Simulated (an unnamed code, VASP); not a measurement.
# Cross-check of AlAs between VASP and the unnamed code, part 2 of 2

Wanted: the spread between two codes on one cell, functional and k mesh. The cell is a member of a volume series, scaled by 0.985 from a relaxed one, so a pressure remains.

VASP 6.6.1 and the unnamed code.

So far. Step 2 (VASP: single point, HSE06, volume scaled by 0.985): The k-mesh is coarse for exact exchange; levels may shift by about 0.1 eV on a finer one.

### Step 3. The unnamed code: single point, HSE06, volume scaled by 0.985

Level of this step: the unnamed code beside VASP: Kohn-Sham DFT, plane waves, HSE06 (unnamed code).

The unnamed code runs on its default PAW (the set named soft_2) files.

The same cell, functional, mesh and smearing now go to the unnamed code, which takes its cutoff from its data sets.

Input file input.yaml:

```yaml
crystal:
  lattice:
    - [0.0, 2.82723642, 2.82723642]
    - [2.82723642, 0.0, 2.82723642]
    - [2.82723642, 2.82723642, 0.0]
  atoms:
    - { symbol: As, position: [0.75, 0.75, 0.75] }
    - { symbol: Al, position: [0.0, 0.0, 0.0] }
hamiltonian:
  xc: { exchange: pbe, correlation: pbe, exx: { coeff: 0.25, omega: 0.2 } }
  pseudopotentials: { kind: paw }
kpoints:
  mp_grid: { grid: [4, 4, 4] }
scf:
  occupations: { method: gaussian, width: 0.03 }
  n_extra_bands: 4
output:
  forces: true
  stress: true
  eigenvalues: true
```

On the command line:

```
> dft run input.yaml --threads 4 --pin off --max-ram 9216MiB --backend cpu --events-out ev --progress --plain --runs-dir out
```

Numbers of over 12 decimals in the logs are rounded to 6 here.

Output:

```text
Warning: output.stress: scf.convergence.dr2_threshold = 1e-7 eV (the SCF's general default) is looser than the 2e-10 eV advised for a printed stress (1e-10 eV for each atom of the cell: 2). What an SCF threshold leaves in a stress goes as its square root, and in the free energy as the threshold itself, and one threshold admits the most on a small cell: [figures from the program's tests cut] Set scf.convergence.dr2_threshold to 2e-10 eV or tighter. The threshold is an SCF's pass mark: one that does not reach it within its budget of iterations ends unconverged, or closes short of it on a stop that the run arms, and scf.convergence.dr2_threshold's page says what that costs each kind of run
Warning: output.stress: scf.exx.energy_threshold = 1e-6 eV is looser than the 2e-8 eV advised for a stress under a hybrid functional (1e-8 eV for each atom of the cell: 2). Every SCF of the exchange loop can meet its threshold on dr2 while the loop round them stops early: no threshold on dr2 bounds what that leaves in the stress. Set scf.exx.energy_threshold to 2e-8 eV or tighter. The threshold is the loop's pass mark: a loop that does not reach it within its budget of cycles ends unconverged, and scf.exx.energy_threshold's page has the law
scf.n_extra_bands = 4 over 9 filled bands (N_el = 18.0): the run solves 13 bands
Engine: dft, aarch64-unknown-linux-gnu
Pseudopotentials: kind: paw
Pseudopotential: As, paw, valence charge 15, recommended cutoff 420 eV (normal), As.paw
Pseudopotential: Al, paw, valence charge 3, recommended cutoff 420 eV (normal), Al.paw
Functional definition: unnamed
  parameter a_1 = 0.25
  parameter omega_1 = 0.2/angstrom
  exchange = pbe_x + (-a_1)*pbe_x_sr(omega_1) + a_1*exact_x_sr(omega_1)
  correlation = pbe_c
Crystal: 2 atoms, lattice volume = 45.198 Å³
Basis set: ecut = 420 eV, 893 PW (Γ), exchange–correlation on 54×54×54 points (8 copies of the dense FFT grid, shifted against one another)
Bands: 13, of which v1, the nominal top of the filled ones, is band 9 counted from 1 (8 counted from 0)
Symmetry: 24 space group operations
Space group: F-43m (ITA 216), of the structure as read, at distance tolerance 3.6e-5 Å
k-points: 8 of 64 (time reversal used)
Non-local potential: As, projectors of the file, l = 0: 2, l = 1: 2, l = 2: 3, l = 3: 1
Non-local potential: Al, projectors of the file, l = 0: 2, l = 1: 2, l = 2: 1
PAW form: soft (Blöchl's): semilocal exchange-correlation on the pseudo side does not see the compensation charge
PAW frozen core: As, regenerated for the run's functional, and the local potential with it (the file was generated under x = pbe(κ = 0.804, μ = 0.219515), c = pbe(β = 0.066725))
PAW frozen core: Al, regenerated for the run's functional, and the local potential with it (the file was generated under x = pbe(κ = 0.804, μ = 0.219515), c = pbe(β = 0.066725))
PAW one-centre angular grid: As, 590 points (default); XC on 64 Gauss nodes
PAW one-centre angular grid: Al, 110 points (default); XC on 64 Gauss nodes
Initial density: superposition of atomic densities (neutral atoms: chi_scale 0, normalization atom), corrected by the library's trained network
Initial wavefunctions: pseudopotential atomic-orbital guess
Functional: x = pbe(κ = 0.804, μ = 0.219515), c = pbe(β = 0.066725), warm-up for x = pbe(κ = 0.804, μ = 0.219515) + 0.25 (exact − pbe) at short range (hse, ω = 0.2 Å⁻¹), c = pbe(β = 0.066725)
SCF iter   1: F=—  HF=-5394.481464 eV  |F-HF|=—  |Δ(HF+E_count)|=         —  Δρ=7.35e-4  dr2=1.44e-4  ethr=1.77e-3  ⟨swp⟩=2.0  Hψ=648  notcnv=0
preconditioner: auto → none  [insulator: Δε(μ)=1.413 eV  Ē_g=9.853 eV  σ=0.030 eV  W_gap=1.00  n_scr=14 (ndim 8)  ℏωp=15.6 eV  f_vac=0.006  D(μ)=0.00/eV (n_scr^D=0)]
SCF iter   2: F=-5394.481553 eV  HF=-5394.481512 eV  |F-HF|=4.03e-5  |Δ(HF+E_count)|=   4.86e-5  Δρ=3.25e-4  dr2=2.43e-5  ethr=7.99e-7  ⟨swp⟩=3.5  Hψ=260  notcnv=0  defer=1
SCF 1 stopped early in 2 iterations: F = -5394.481553 eV  dr2 = 2.43e-5
  greatest PAW one-centre occupation: 0.999 electrons in one spin orbital (limit 2), on the As atom at site 0 (counted from 0), in its partial waves of l = 2
Initial density: handed on by an earlier stage of this run
Initial wavefunctions: those handed on with the density
Functional: x = pbe(κ = 0.804, μ = 0.219515) + 0.25 (exact − pbe) at short range (hse, ω = 0.2 Å⁻¹), c = pbe(β = 0.066725)
Exchange kernel: α = 0.2500, screened, ω = 0.2000 Å⁻¹, Wigner–Seitz truncation, v(0) = 1102.7065 eV·Å³, q-mesh 4×4×4, nearest image of the exchange supercell L = 15.99 Å, pair-density grid 15×15×15, without the augmentation charges, whose exchange is taken in its separable form by FFT convolution over the k-point mesh (sized by the pseudopotential files, 24×24×24 at the most), smooth part of the exact exchange by density-matrix convolution
Frozen-core exchange: fock
SCF iter   1: F=—  HF=-5396.234053 eV  |F-HF|=—  |Δ(HF+E_count)|=         —  Δρ=4.31e-3  dr2=5.68e-3  ethr=1.35e-6  ⟨swp⟩=6.5  Hψ=538  notcnv=0
preconditioner: auto → none  [insulator: Δε(μ)=2.089 eV  Ē_g=11.230 eV  σ=0.030 eV  W_gap=1.00  n_scr=14 (ndim 8)  ℏωp=15.6 eV  f_vac=0.006  D(μ)=0.00/eV (n_scr^D=0)]
SCF iter   2: F=—  HF=-5396.226287 eV  |F-HF|=—  |Δ(HF+E_count)|=   7.77e-3  Δρ=2.09e-3  dr2=1.36e-3  ethr=1.35e-6  ⟨swp⟩=4.0  Hψ=381  notcnv=0
SCF iter   3: F=—  HF=-5396.226077 eV  |F-HF|=—  |Δ(HF+E_count)|=   2.11e-4  Δρ=9.22e-4  dr2=4.09e-4  ethr=1.35e-6  ⟨swp⟩=3.1  Hψ=206  notcnv=0
SCF iter   4: F=—  HF=-5396.229834 eV  |F-HF|=—  |Δ(HF+E_count)|=   3.76e-3  Δρ=7.10e-4  dr2=8.50e-5  ethr=7.64e-7  ⟨swp⟩=4.1  Hψ=328  notcnv=0
iter 5 solved again at ethr=4.29e-8 eV; its pass at ethr=4.57e-7 eV (dr2=7.71e-6 eV) is discarded
SCF iter   5: F=—  HF=-5396.229792 eV  |F-HF|=—  |Δ(HF+E_count)|=   4.18e-5  Δρ=2.14e-4  dr2=1.04e-5  ethr=4.29e-8  ⟨swp⟩=2.0  Hψ=403  notcnv=0
SCF iter   6: F=-5396.229788 eV  HF=-5396.229788 eV  |F-HF|=1.69e-7  |Δ(HF+E_count)|=   4.24e-6  Δρ=3.55e-5  dr2=3.95e-6  ethr=4.24e-8  ⟨swp⟩=3.0  Hψ=218  notcnv=0
SCF 2 stopped early in 6 iterations: F = -5396.229788 eV  dr2 = 3.95e-6
hybrid outer 1: dexx = +4.307e-3 eV, tail = 4.75e-5 eV
Exchange kernel: α = 0.2500, screened, ω = 0.2000 Å⁻¹, Wigner–Seitz truncation, v(0) = 1102.7065 eV·Å³, q-mesh 4×4×4, nearest image of the exchange supercell L = 15.99 Å, pair-density grid 15×15×15, without the augmentation charges, whose exchange is taken in its separable form by FFT convolution over the k-point mesh (sized by the pseudopotential files, 24×24×24 at the most), smooth part of the exact exchange by density-matrix convolution
Frozen-core exchange: fock
SCF iter   1: F=—  HF=-5396.230051 eV  |F-HF|=—  |Δ(HF+E_count)|=         —  Δρ=7.66e-5  dr2=1.37e-6  ethr=1.32e-6  ⟨swp⟩=3.9  Hψ=249  notcnv=0
preconditioner: auto → none  [insulator: Δε(μ)=2.101 eV  Ē_g=11.226 eV  σ=0.030 eV  W_gap=1.00  n_scr=14 (ndim 8)  ℏωp=15.6 eV  f_vac=0.009  D(μ)=0.00/eV (n_scr^D=0)]
SCF iter   2: F=—  HF=-5396.230052 eV  |F-HF|=—  |Δ(HF+E_count)|=   2.60e-7  Δρ=1.18e-5  dr2=1.49e-7  ethr=6.19e-9  ⟨swp⟩=4.0  Hψ=297  notcnv=0
SCF iter   3: F=—  HF=-5396.230053 eV  |F-HF|=—  |Δ(HF+E_count)|=   1.22e-6  Δρ=1.28e-5  dr2=4.99e-8  ethr=1.24e-10  ⟨swp⟩=4.2  Hψ=340  notcnv=0
SCF iter   4: F=-5396.230053 eV  HF=-5396.230053 eV  |F-HF|=3.17e-10  |Δ(HF+E_count)|=   1.46e-8  Δρ=8.63e-7  dr2=3.18e-9  ethr=1.24e-10  ⟨swp⟩=3.0  Hψ=208  notcnv=0
SCF 3 converged in 4 iterations: F = -5396.230053 eV  dr2 = 3.18e-9
  Residual-converged pass: ⟨swp⟩=3.0  Hψ=238  notcnv=0  max |occ|·‖R‖ = 2.3e-6 eV (tolerance 2.4e-6 eV)  dr2=3.11e-9  dr2_onsite=1.53e-11  max |Δocc| = 0.0e0
hybrid outer 2: dexx = +1.431e-6 eV, tail = 2.80e-8 eV, Δε = 3.00e-3 eV (about 1.11e-4 eV left of the loop's levels)
hybrid SCF converged: 2 outer / 10 inner (+2 warm-up), last move |dexx| = 1.43e-6 eV, tail = 2.80e-8 eV
Stability not checked: this state was not tested for a lower state beside it, because the functional holds exact exchange (a hybrid, or Hartree-Fock), whose exchange loop this test does not read (fock_operator; see scf.lower_state_search)
Free energy (F): -5396.230053 eV
Frozen-core exchange: fock
Harris-Foulkes:  -5396.230053 eV  (|F-HF|=3.17e-10)
Internal energy: -5396.230053 eV  (E = F + TS)
E sigma→0 (E₀):  -5396.230053 eV
Fermi energy:    7.014024 eV
--- Per-component energies (eV) ---
  E_band       = -310.096328
  E_kinetic    = 126.656575
  E_local      = -2112.748078  (includes V_loc(G=0)·N_el)
  E_nonlocal   = -660.955116
  E_hartree    = 1132.158819
  E_xc         = -96.588179
  E_vxc        = -87.698374  (∫ρ·V_xc dr)
  E_exx        = -65.276368  (= α·E_x^exact, valence–valence)
  E_paw        = -2260.707025  (= ΣΔE_a)
  E_vpaw       = 290.882085  (= ΣTr[D̂ρ^β])
  E_aug_tail   = 0.000006  (compensation charges beyond the density's cutoff)
  E_ewald      = -1457.965649
  E_core_change = -0.805040  (= ΣΔE_core)
  E_smearing   = -0.000000  (= −TS)
  E_closure    = 0.000002  (closes the sum)
  Σ components = -5396.230053   (vs F -5396.230053, Δ=-9.09e-13)
--- Forces (eV/Å), atoms counted from 1 ---
  atom   1  As     0.00000000     0.00000000     0.00000000
  atom   2  Al    -0.00000000     0.00000000     0.00000000
  max |Σ_I F_I| component: 1.83e-16 eV/Å
--- Stress (GPa, compression-positive) ---
        1.437400       0.000000      -0.000000
        0.000000       1.437400       0.000000
       -0.000000       0.000000       1.437400
  P = ⅓ Tr σ = 1.4374 GPa (14.374 kbar)
--- Band table (eV; the first three rows and the last of 8) ---
  k-point 0: bands = [... 5 lower, -7.0961, 5.9634, 5.9634, 5.9634, 8.9999, 11.1521, 11.1521, 11.1521]
  k-point 1: bands = [... 5 lower, -6.4454, 2.3246, 5.4475, 5.4475, 9.4670, 11.8112, 11.8112, 13.4885]
  k-point 2: bands = [... 5 lower, -5.4821, -0.1602, 5.0624, 5.0624, 8.9507, 11.5309, 11.5309, 14.6905]
  k-point 7: bands = [... 5 lower, -4.8137, 0.3856, 2.5024, 2.9154, 11.0796, 12.6637, 12.7184, 12.9175]
```

Elapsed: 5.1 s, on 4 threads of Arm Neoverse V1, shared host; peak memory 0.62 GiB.

Reading the cycles: dr2 is the Hartree energy of the density residual (eV), the measure of convergence; HF is the Harris–Foulkes estimate of the energy, which meets the free energy F at convergence.

The run ends at a pressure of 1.44 GPa.

### Step 4. Differences

Known differences besides the potentials themselves: exact exchange at q = 0 is treated differently, which shows on coarse meshes; VASP keeps PBE cores, the unnamed code makes them for the functional; the data sets hold 18 valence electrons in the unnamed code (default PAW (the set named soft_2) files) and 8 in VASP; the cutoff is 420 eV in the unnamed code and 450 eV in VASP; VASP takes a coarser grid for exact exchange (PRECFOCK = Fast). Total energies have different zeros and are not compared.

Compared:

```
              quantity  unnamed  VASP  difference
        pressure (GPa)    1.44   1.19       +0.24
gap on the k mesh (eV)   2.101  2.112      -0.011
```

A gap on the mesh is an upper bound, since the band edges may lie between its points.

### Step 5. Outcome

```json
{
 "difference in gap on the k mesh (single point, HSE06, volume scaled by 0.985)": "-0.011 eV"
}
```

**Reading.** The difference in gap on the k mesh is -0.011 eV (single point, HSE06, volume scaled by 0.985), within the 0.08 eV picked in this series as the mark of a large difference. How closely two codes agree says nothing of how well the functional describes the real material.

[Lines on the potential files, build, host, timing and source positions are cut from VASP's logs without a mark.]

[Logs are printed without paths, hosts, clocks, repeated set-up lines and the standing remarks that a program may print on its own settings, such as how far it seeks lower states.]

[Hosts, paths, dates, database ids (printed as entryN), source tags and the programs' standing remarks are cut or masked in the printed files.]
